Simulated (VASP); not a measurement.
# PtPb (P6_3/mmc) in VASP: notebook, part 2 of 2

VASP 6.6.1. The steps go on from the part before.

### 3 Electric field gradients, r2SCAN

POSCAR reads:

```
PtPb
1.0
    4.3270824660      0.0000000000      0.0000000000
   -2.1635412330      3.7473633398      0.0000000000
    0.0000000000      0.0000000000      5.5247876500
Pt Pb
2 2
Direct
    0.0000000000      0.0000000000      0.5000000000
    0.0000000000      0.0000000000      0.0000000000
    0.3333333333      0.6666666667      0.2500000000
    0.6666666667      0.3333333333      0.7500000000
```

INCAR.step1 reads:

```
PREC = Accurate ; ENCUT = 520
ISMEAR = 1 ; SIGMA = 0.01
LREAL = False ; LASPH = True
NELM = 80 ; NBANDS = 32
GGA = PE ; ALGO = Normal
EDIFF = 1E-4 ; LWAVE = True
LCHARG = False
```

INCAR.step2 reads:

```
PREC = Accurate ; ENCUT = 520
EDIFF = 1E-8 ; ISMEAR = 1
SIGMA = 0.01 ; LREAL = False
LASPH = True ; NELM = 80
ALGO = Normal ; ISIF = 2
LWAVE = False ; LCHARG = False
METAGGA = R2SCAN ; LMIXTAU = True
LEFG = True ; NBANDS = 32
ISTART = 1
```

KPOINTS reads:

```
Automatic mesh
0
Gamma
  9 9 6
```

Potentials or basis: VASP PAW PBE potentials, release 64 (Pt, Pb_d).

On the command line:

```
$ cat potpaw_PBE.64/Pt/POTCAR potpaw_PBE.64/Pb_d/POTCAR > POTCAR
$ cp INCAR.step1 INCAR
$ mpirun -np 1 vasp_std > vasp.out
$ cp INCAR.step2 INCAR
$ mpirun -np 1 vasp_std > vasp.out
```

OUTCAR:

```text
PREC = Accurate
   ENCUT = 520
   EDIFF = 1E-8
   ISMEAR = 1
   LREAL = False
   LASPH = True
   NELM = 80
   ISIF = 2
   METAGGA = R2SCAN
   ISTART = 1

 ion  position               nearest neighbor table
   1  0.000  0.000  0.500-   2 2.76   2 2.76   4 2.85   3 2.85   3 2.85   4 2.85   4 2.85   3 2.85

   2  0.000  0.000  0.000-   1 2.76   1 2.76   4 2.85   3 2.85   3 2.85   4 2.85   4 2.85   3 2.85

   3  0.333  0.667  0.250-   1 2.85   2 2.85   1 2.85   2 2.85   1 2.85   2 2.85   4 3.72   4 3.72
                             4 3.72   4 3.72   4 3.72   4 3.72
   4  0.667  0.333  0.750-   1 2.85   2 2.85   1 2.85   2 2.85   1 2.85   2 2.85   3 3.72   3 3.72
                             3 3.72   3 3.72   3 3.72   3 3.72

  LATTYP: Found a hexagonal cell.
 ALAT       =     4.3270824660
 C/A-ratio  =     1.2767927798

  Lattice vectors:

 A1 = (   4.3270824660,   0.0000000000,   0.0000000000)
 A2 = (  -2.1635412330,   3.7473633398,   0.0000000000)
 A3 = (   0.0000000000,   0.0000000000,   5.5247876500)

Analysis of symmetry for initial positions (statically):
=====================================================================
 Subroutine PRICEL returns:
 Original cell was already a primitive cell.

 Routine SETGRP: Setting up the symmetry group for a
 hexagonal supercell.

 Subroutine GETGRP returns: Found 24 space group operations
 (whereof 12 operations were pure point group operations)
 out of a pool of 24 trial point group operations.

The static configuration has the point symmetry D_3d.
 The point group associated with its full space group is D_6h.

Analysis of symmetry for dynamics (positions and initial velocities):
[... 1015 lines left out ...]
  FORCE on cell =-STRESS in cart. coord.  units (eV):
  Direction    XX          YY          ZZ          XY          YZ          ZX
  --------------------------------------------------------------------------------------
  -------------------------------------------------------------------------------------
  Total       -0.0853495     -0.0853495     -0.0555988      0.0000000      0.0000000      0.0000000
  in kB       -1.5264234     -1.5264234     -0.9943504      0.0000000      0.0000000      0.0000000
  external PRESSURE =      -1.3490657 kB  Pullay stress =       0.0000000 kB

 VOLUME and BASIS-vectors are now :
 -----------------------------------------------------------------------------
  energy-cutoff  :      520.00
  volume of cell :       89.59
      direct lattice vectors                 reciprocal lattice vectors
     4.327082466  0.000000000  0.000000000     0.231102598  0.133427147  0.000000000
    -2.163541233  3.747363340  0.000000000     0.000000000  0.266854294  0.000000000
     0.000000000  0.000000000  5.524787650     0.000000000  0.000000000  0.181002432

 POSITION                                       TOTAL-FORCE (eV/Angst)
 -----------------------------------------------------------------------------------
      0.00000      0.00000      2.76239        -0.000000      0.000000      0.000000
      0.00000      0.00000      0.00000        -0.000000      0.000000      0.000000
     -0.00000      2.49824      1.38120        -0.000000      0.000000     -0.000000
      2.16354      1.24912      4.14359         0.000000     -0.000000      0.000000
 -----------------------------------------------------------------------------------
    total drift:                                0.000000     -0.000000      0.000000

  FREE ENERGIE OF THE ION-ELECTRON SYSTEM (eV)
  ---------------------------------------------------
  free  energy   TOTEN  =      -216.7653251347 eV

  energy  without entropy=     -216.7653282829  energy(sigma->0) =     -216.76532618

 Electric field gradients (V/A^2)
---------------------------------------------------------------------
 ion       V_xx      V_yy      V_zz      V_xy      V_xz      V_yz
---------------------------------------------------------------------
   1     120.726   120.727  -241.453     0.000    -0.000     0.000
   2     120.726   120.727  -241.453     0.000     0.000    -0.000
   3     -92.075   -92.076   184.151    -0.001     0.000     0.000
   4     -92.075   -92.076   184.151    -0.001     0.000     0.000
---------------------------------------------------------------------

 Electric field gradients after diagonalization (V/A^2)
 (convention: |V_zz| > |V_xx| > |V_yy|)
----------------------------------------------------------------------
 ion       V_xx      V_yy      V_zz     asymmetry (V_yy - V_xx)/ V_zz
----------------------------------------------------------------------
   1     120.727   120.726  -241.453       0.000
   2     120.727   120.726  -241.453       0.000
   3     -92.077   -92.074   184.151       0.000
   4     -92.077   -92.074   184.151       0.000
----------------------------------------------------------------------

           NMR quadrupolar parameters

 Cq : quadrupolar parameter    Cq=e*Q*V_zz/h
 eta: asymmetry parameters     (V_yy - V_xx)/ V_zz
 Q  : nuclear electric quadrupole moment in mb (millibarn)
----------------------------------------------------------------------
 ion       Cq(MHz)       eta       Q (mb)
----------------------------------------------------------------------
   1      -0.584       0.000       1.000
   2      -0.584       0.000       1.000
   3       0.445       0.000       1.000
   4       0.445       0.000       1.000
----------------------------------------------------------------------
```

OSZICAR.step1:

```text
N       E                     dE             d eps       ncg     rms          rms(c)
DAV:   1     0.522027190341E+03    0.52203E+03   -0.22809E+04  3080   0.176E+03
DAV:   2     0.273354807727E+02   -0.49469E+03   -0.46507E+03  3208   0.473E+02
DAV:   3    -0.189912207522E+02   -0.46327E+02   -0.44162E+02  3824   0.165E+02
DAV:   4    -0.205333440097E+02   -0.15421E+01   -0.15385E+01  3576   0.302E+01
DAV:   5    -0.206086277891E+02   -0.75284E-01   -0.75276E-01  4448   0.668E+00    0.913E+00
DAV:   6    -0.202629267821E+02    0.34570E+00   -0.90462E-01  3576   0.707E+00    0.461E+00
DAV:   7    -0.201878265713E+02    0.75100E-01   -0.11555E-01  4176   0.384E+00    0.219E+00
DAV:   8    -0.201738403230E+02    0.13986E-01   -0.52440E-02  4072   0.164E+00    0.358E-01
DAV:   9    -0.201737778330E+02    0.62490E-04   -0.61962E-03  4016   0.968E-01    0.104E-01
DAV:  10    -0.201736908495E+02    0.86983E-04   -0.42882E-04  3176   0.259E-01
   1 F= -.20173691E+02 E0= -.20173656E+02  d E =-.105276E-03
```

It took 3.6 min on 1 thread of Intel Xeon Platinum 8559C (Emerald Rapids), shared host; peak memory 0.28 GiB.

Results:

```
Free energy                             : -216.7653 eV
Pressure                                : -0.1 GPa
Band gap on the k mesh                  : zero (bands 24 and 25 overlap by 3.31 eV)
Largest electric field gradient by atom : Pt -241.5; Pb +184.2 V/Å²
```

Electric field gradients, principal values (V/Å²):
```tsv
atom	least	middle	greatest (by size)
1 Pt	120.726	120.727	-241.453
2 Pt	120.726	120.727	-241.453
3 Pb	-92.074	-92.077	184.151
4 Pb	-92.074	-92.077	184.151
```

Caveat: without QUAD_EFG the Cq values of the log hold for a quadrupole moment of 1 mb, not for the nuclei; the PAW data sets were made with another functional, which shifts forces and pressure a little; spin-orbit coupling is left out, which moves the levels of the heavy elements.
